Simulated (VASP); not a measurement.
# TiAu (R3m) in VASP: single point with PBEsol

Aim: the single point of TiAu with PBEsol.

Program: VASP 6.6.1. These are calculated values, not measurements. Logs are shortened: lines on timing, memory, paths and dates and some standing lists are left out, and cuts for length are marked.

## Step 1: The cell of the first run

The structure is trigonal, space group R3m (No. 160). Conventional cell: a = 4.637 Å, b = 4.637 Å, c = 5.679 Å, α = 90.00°, β = 90.00°, γ = 120.00°. Within 2.2 Å of Ti (site symmetry 3m) lie 1 Au at 1.65 Å. Au (site symmetry 3m) has 1 Ti at 1.65 Å within 2.2 Å.

## Step 2: Single point, PBEsol, collinear spin (shortest bond scaled by 0.58)

Contents of INCAR:

```
ALGO = Normal
EDIFF = 1E-6
ENCUT = 540
GGA = PS
GGA_COMPAT = False
ISIF = 2
ISMEAR = -1
ISPIN = 2
LASPH = True
LCHARG = False
LMAXMIX = 4
LORBIT = 11
LREAL = False
LWAVE = False
MAGMOM = 1 0
NBANDS = 26
NELM = 200
PREC = Accurate
SIGMA = 0.05
```

Contents of KPOINTS:

```
k-points
0
Gamma
  9 9 9
```

Contents of POSCAR:

```
TiAu
1.0
    3.2789440000      0.0000000000      0.0000000000
    0.0000000000      3.2789440000      0.0000000000
    0.0000000000      0.0000000000      3.2789440000
Ti Au
1 1
Direct
    0.3950000000      0.3950000000      0.3950000000
    0.1050000000      0.1050000000      0.1050000000
```

Potentials or basis: VASP PAW PBE potentials, release 64 (Ti_sv, Au_sv_GW).

Started as:

```sh
$ cat potpaw_PBE.64/Ti_sv/POTCAR potpaw_PBE.64/Au_sv_GW/POTCAR > POTCAR
$ mpirun -np 1 vasp_std > vasp.out
```

OUTCAR:

```text
EDIFF = 1E-6
   ENCUT = 540
   GGA = PS
   ISIF = 2
   ISMEAR = -1
   ISPIN = 2
   LASPH = True
   LORBIT = 11
   LREAL = False
   NELM = 200
   PREC = Accurate

 ion  position               nearest neighbor table
   1  0.395  0.395  0.395-   2 1.65   2 2.69   2 2.69   2 2.69
   2  0.105  0.105  0.105-   1 1.65   1 2.69   1 2.69   1 2.69

  LATTYP: Found a simple cubic cell.
 ALAT       =     3.2789440000

  Lattice vectors:

 A1 = (   3.2789440000,   0.0000000000,   0.0000000000)
 A2 = (   0.0000000000,   3.2789440000,   0.0000000000)
 A3 = (   0.0000000000,   0.0000000000,   3.2789440000)

Analysis of symmetry for initial positions (statically):
=====================================================================
 Subroutine PRICEL returns:
 Original cell was already a primitive cell.

 Routine SETGRP: Setting up the symmetry group for a
 simple cubic supercell.

 Subroutine GETGRP returns: Found  6 space group operations
 (whereof  6 operations were pure point group operations)
 out of a pool of 48 trial point group operations.

The static configuration has the point symmetry C_3v.

Analysis of symmetry for dynamics (positions and initial velocities):
=====================================================================
 Subroutine PRICEL returns:
 Original cell was already a primitive cell.

 Routine SETGRP: Setting up the symmetry group for a
 simple cubic supercell.

 Subroutine GETGRP returns: Found  6 space group operations
 (whereof  6 operations were pure point group operations)
 out of a pool of 48 trial point group operations.

The dynamic configuration has the point symmetry C_3v.

Analysis of structural, dynamic, and magnetic symmetry:
=====================================================================
 Subroutine PRICEL returns:
 Original cell was already a primitive cell.

 Routine SETGRP: Setting up the symmetry group for a
 simple cubic supercell.

 Subroutine GETGRP returns: Found  6 space group operations
 (whereof  6 operations were pure point group operations)
 out of a pool of 48 trial point group operations.

The overall configuration has the point symmetry C_3v.

 Subroutine INISYM returns: Found  6 space group operations
 (whereof  6 operations are pure point group operations),
 and found     1 'primitive' translations

----------------------------------------------------------------------------------------

                                     Primitive cell

  volume of cell :      35.2535

  direct lattice vectors                    reciprocal lattice vectors
     3.278944000  0.000000000  0.000000000     0.304976236  0.000000000  0.000000000
     0.000000000  3.278944000  0.000000000     0.000000000  0.304976236  0.000000000
     0.000000000  0.000000000  3.278944000     0.000000000  0.000000000  0.304976236

  length of vectors
     3.278944000  3.278944000  3.278944000     0.304976236  0.304976236  0.304976236

  position of ions in fractional coordinates (direct lattice)
     0.395000000  0.395000000  0.395000000
     0.105000000  0.105000000  0.105000000

  ion indices of the primitive-cell ions
   primitive index   ion index
                 1           1
                 2           2

----------------------------------------------------------------------------------------

 KPOINTS: k-points

Automatic generation of k-mesh.
 Grid dimensions read from file:
 generate k-points for:    9    9    9

 Generating k-lattice:

  Cartesian coordinates                     Fractional coordinates (reciprocal lattice)
     0.033886248  0.000000000  0.000000000     0.111111111  0.000000000  0.000000000
     0.000000000  0.033886248  0.000000000     0.000000000  0.111111111  0.000000000
     0.000000000  0.000000000  0.033886248     0.000000000  0.000000000  0.111111111

  Length of vectors
     0.033886248  0.033886248  0.033886248

  Shift w.r.t. Gamma in fractional coordinates (k-lattice)
     0.000000000  0.000000000  0.000000000

 Subroutine IBZKPT returns following result:
 ===========================================

 Found     85 irreducible k-points:

 Following reciprocal coordinates:
            Coordinates               Weight
  0.000000  0.000000  0.000000      1.000000
  0.111111  0.000000  0.000000      6.000000
  0.222222  0.000000  0.000000      6.000000
  0.333333  0.000000  0.000000      6.000000
  0.444444  0.000000  0.000000      6.000000
  0.111111  0.111111  0.000000      6.000000
[... 16 lines left out ...]
 -0.333333  0.444444  0.000000     12.000000
  0.444444  0.444444  0.000000      6.000000
 [... further k-points ...]
   k-points           NKPTS =     85   k-points in BZ     NKDIM =     85   number of bands    NBANDS=     26
   number of dos      NEDOS =    301   number of ions     NIONS =      2
   total plane-waves  NPLWV =  21952
   dimension x,y,z NGX =    28 NGY =   28 NGZ =   28
   dimension x,y,z NGXF=    56 NGYF=   56 NGZF=   56
   ions per type =               1   1
   NGX,Y,Z   is equivalent  to a cutoff of  14.20, 14.20, 14.20 a.u.
   NGXF,Y,Z  is equivalent  to a cutoff of  28.39, 28.39, 28.39 a.u.
 SYSTEM =  unknown system
   PREC   = accura    normal or accurate (medium, high low for compatibility)
   ISTART =      0    job   : 0-new  1-cont  2-samecut
   ICHARG =      2    charge: 1-file 2-atom 10-const
   ISPIN  =      2    spin polarized calculation?
   LNONCOLLINEAR =      F non collinear calculations
   LSORBIT =      F    spin-orbit coupling
   LASPH  =      T    aspherical Exc in radial PAW
   ENCUT  =  540.0 eV  39.69 Ry    6.30 a.u.   6.21  6.21  6.21*2*pi/ulx,y,z
   NELM   =    200;   NELMIN=  2; NELMDL= -5     # of ELM steps
   EDIFF  = 0.1E-05   stopping-criterion for ELM
   LREAL  =      F    real-space projection
   EDIFFG = 0.1E-04   stopping-criterion for IOM
   NSW    =      0    number of steps for IOM
   IBRION =     -1    ionic relax: 0-MD 1-quasi-New 2-CG
   NFREE  =      0    steps in history (QN), initial steepest desc. (CG)
   ISIF   =      2    stress and relaxation
   ISYM   =      2    0-nonsym 1-usesym 2-fastsym
   POTIM  = 0.5000    time-step for ionic-motion
   TEBEG  =    0.0;   TEEND  =   0.0 temperature during run
   PSTRESS=    0.0 pullay stress
   NELECT =      31.0000    total number of electrons
   NUPDOWN=      -1.0000    fix difference up-down
   EMIN   =  10.00;   EMAX   =-10.00  energy-range for DOS
   EFERMI =   0.00;   METHOD = LEGACY
   ISMEAR =    -1;   SIGMA  =   0.05  broadening in eV -4-tet -1-fermi 0-gaus
   EFERMI_NEDOS =   21; number of points for ismear=-14 and -15
   IALGO  =     38    algorithm
   IMIX   =      4    mixing-type and parameters
     AMIX     =   0.40;   BMIX     =  1.00
     AMIX_MAG =   1.60;   BMIX_MAG =  1.00
  volume/ion in A,a.u.               =      17.63       118.95
  Fermi-wavevector in a.u.,A,eV,Ry     =   1.568416  2.963877 33.469383  2.459930
  Thomas-Fermi vector in A             =   2.670451
   LORBIT       =     11    0 simple, 1 ext, 2 COOP (PROOUT), +10 PAW based schemes
   GGA     = PS    functional components
   LHFCALC =     F    Hartree Fock is set to
   AEXX    =    0.0000 exact exchange contribution
   IVDW    =     0    specifies the selected vdW correction
   LEPSILON=     F    determine dielectric tensor
   LRPA    =     F    only Hartree local field effects (RPA)
 spin polarized calculation
  energy-cutoff  :      540.00
  volume of cell :       35.25
 maximum number of plane-waves:      1021
 NGX is ok and might be reduce to    28
   NGX = 13   NGY = 13   NGZ = 13

 number of electron      30.9999999 magnetization      -0.0027937

 number of electron      30.9999999 magnetization       0.0001729

 Free energy of the ion-electron system (eV)
  ---------------------------------------------------
  ext. energy  EPLUGINS =         0.00000000
  ---------------------------------------------------
  free energy    TOTEN  =        -1.18270640 eV

  energy without entropy =       -1.16515569  energy(sigma->0) =       -1.17393105

 E-fermi :   8.8691     XC(G=0): -12.1074

 val. band max:        8.8613094555   @ k =  -0.1111   0.2222   0.3333
 cond. band min:       8.8707730413   @ k =  -0.2222   0.3333   0.2222
 fundamental gap:      0.0094635858
 Fermi energy:         8.8690772962

 spin component 1

 k-point     1 :       0.0000    0.0000    0.0000
  band No.  band energies     occupation
      1    -100.6481      1.00000
      2     -54.6262      1.00000
      3     -51.5115      1.00000
      4     -51.5115      1.00000
      5     -47.4232      1.00000
      6     -25.5477      1.00000
[... 18 lines left out ...]
     25      19.7364      0.00000
     26      24.4704      0.00000

 k-point     2 :       0.1111    0.0000    0.0000
  band No.  band energies     occupation
      1    -100.6481      1.00000
      2     -54.6274      1.00000
      3     -51.5136      1.00000
      4     -51.5112      1.00000
      5     -47.4210      1.00000
      6     -25.5503      1.00000
[... 18 lines left out ...]
     25      22.2698      0.00000
     26      24.6362      0.00000

 k-point     3 :       0.2222    0.0000    0.0000
  band No.  band energies     occupation
      1    -100.6479      1.00000
      2     -54.6309      1.00000
      3     -51.5194      1.00000
      4     -51.5106      1.00000
      5     -47.4157      1.00000
      6     -25.5571      1.00000
[... 572 lines left out ...]
 k-point    23 :      -0.3333    0.4444    0.0000
  band No.  band energies     occupation
      1    -100.6472      1.00000
      2     -54.6448      1.00000
      3     -51.5352      1.00000
      4     -51.5169      1.00000
      5     -47.3977      1.00000
      6     -25.5730      1.00000
[... 18 lines left out ...]
     25      23.0434      0.00000
     26      24.1909      0.00000

 k-point    24 :       0.4444    0.4444    0.0000
  band No.  band energies     occupation
      1    -100.6470      1.00000
      2     -54.6471      1.00000
      3     -51.5379      1.00000
      4     -51.5178      1.00000
      5     -47.3949      1.00000
      6     -25.5763      1.00000
[... 18 lines left out ...]
     25      23.8422      0.00000
     26      25.6603      0.00000

 [... further k-points ...]

 spin component 2

 k-point     1 :       0.0000    0.0000    0.0000
  band No.  band energies     occupation
      1    -100.6481      1.00000
      2     -54.6261      1.00000
      3     -51.5115      1.00000
      4     -51.5115      1.00000
      5     -47.4231      1.00000
      6     -25.5477      1.00000
[... 18 lines left out ...]
     25      19.7365      0.00000
     26      24.4705      0.00000

 k-point     2 :       0.1111    0.0000    0.0000
  band No.  band energies     occupation
      1    -100.6481      1.00000
      2     -54.6274      1.00000
      3     -51.5136      1.00000
      4     -51.5112      1.00000
      5     -47.4209      1.00000
      6     -25.5502      1.00000
[... 18 lines left out ...]
     25      22.2698      0.00000
     26      24.6363      0.00000

 k-point     3 :       0.2222    0.0000    0.0000
  band No.  band energies     occupation
      1    -100.6479      1.00000
      2     -54.6309      1.00000
      3     -51.5194      1.00000
      4     -51.5106      1.00000
      5     -47.4157      1.00000
      6     -25.5570      1.00000
[... 572 lines left out ...]
 k-point    23 :      -0.3333    0.4444    0.0000
  band No.  band energies     occupation
      1    -100.6472      1.00000
      2     -54.6447      1.00000
      3     -51.5353      1.00000
      4     -51.5169      1.00000
      5     -47.3976      1.00000
      6     -25.5729      1.00000
[... 18 lines left out ...]
     25      23.0435      0.00000
     26      24.1910      0.00000

 k-point    24 :       0.4444    0.4444    0.0000
  band No.  band energies     occupation
      1    -100.6470      1.00000
      2     -54.6471      1.00000
      3     -51.5379      1.00000
      4     -51.5178      1.00000
      5     -47.3948      1.00000
      6     -25.5763      1.00000
[... 18 lines left out ...]
     25      23.8423      0.00000
     26      25.7138      0.00000

 [... further k-points ...]

------------------------ aborting loop because EDIFF is reached ----------------------------------------

  FORCE on cell =-STRESS in cart. coord.  units (eV):
  Direction    XX          YY          ZZ          XY          YZ          ZX
  --------------------------------------------------------------------------------------
  -------------------------------------------------------------------------------------
  Total       26.7010643     26.7010643     26.7010643     25.2866365     25.2866365     25.2866365
  in kB     1213.4926664   1213.4926664   1213.4926664   1149.2106674   1149.2106674   1149.2106674
  external PRESSURE =    1213.4926664 kB  Pullay stress =       0.0000000 kB

 VOLUME and BASIS-vectors are now :
 -----------------------------------------------------------------------------
  energy-cutoff  :      540.00
  volume of cell :       35.25
      direct lattice vectors                 reciprocal lattice vectors
     3.278944000  0.000000000  0.000000000     0.304976236  0.000000000  0.000000000
     0.000000000  3.278944000  0.000000000     0.000000000  0.304976236  0.000000000
     0.000000000  0.000000000  3.278944000     0.000000000  0.000000000  0.304976236

 POSITION                                       TOTAL-FORCE (eV/Angst)
 -----------------------------------------------------------------------------------
      1.29518      1.29518      1.29518        27.264644     27.264644     27.264644
      0.34429      0.34429      0.34429       -27.264644    -27.264644    -27.264644
 -----------------------------------------------------------------------------------
    total drift:                                0.001239      0.001239      0.001239

  FREE ENERGIE OF THE ION-ELECTRON SYSTEM (eV)
  ---------------------------------------------------
  free  energy   TOTEN  =        -1.1827064031 eV

  energy  without entropy=       -1.1651556940  energy(sigma->0) =       -1.17393105

 total charge

# of ion       s       p       d       f       tot
--------------------------------------------------
    1        2.298   6.330   2.871   0.000  11.499
    2        2.609   6.753   8.449   0.123  17.933
--------------------------------------------------
tot          4.906  13.083  11.320   0.123  29.432

 magnetization (x)

# of ion       s       p       d       f       tot
--------------------------------------------------
    1       -0.000   0.000   0.000   0.000   0.000
    2       -0.000   0.000  -0.000   0.000  -0.000
--------------------------------------------------
tot         -0.000   0.000   0.000   0.000   0.000
```

It took 3.3 min on 1 thread of Intel Xeon Platinum 8259CL at 2.50GHz (Skylake/Cascade Lake), shared host; peak memory 0.28 GiB.

Results:

* Free energy: -1.1827 eV
* Pressure: 121.3 GPa
* Largest force: 47.224 eV/Å
* Net moment: 0.00 μB per cell
* Valence electrons inside the program's atomic spheres: Ti 11.50; Au 17.93

Forces on the atoms (eV/Å):
```
Ti   27.265  27.265  27.265
Au  -27.265 -27.265 -27.265
```

Stress tensor (GPa, compression positive):
```
121.35 114.92 114.92
114.92 121.35 114.92
114.92 114.92 121.35
```

Caveat: the cell differs from its parent crystal (shortest bond scaled by 0.58); atoms lie so close that the PAW spheres overlap strongly, which falsifies energies and pressures; the cell stands under pressure; the PAW data sets were made with another functional, which shifts forces and pressure a little; spin-orbit coupling is left out, which moves the levels of the heavy elements.
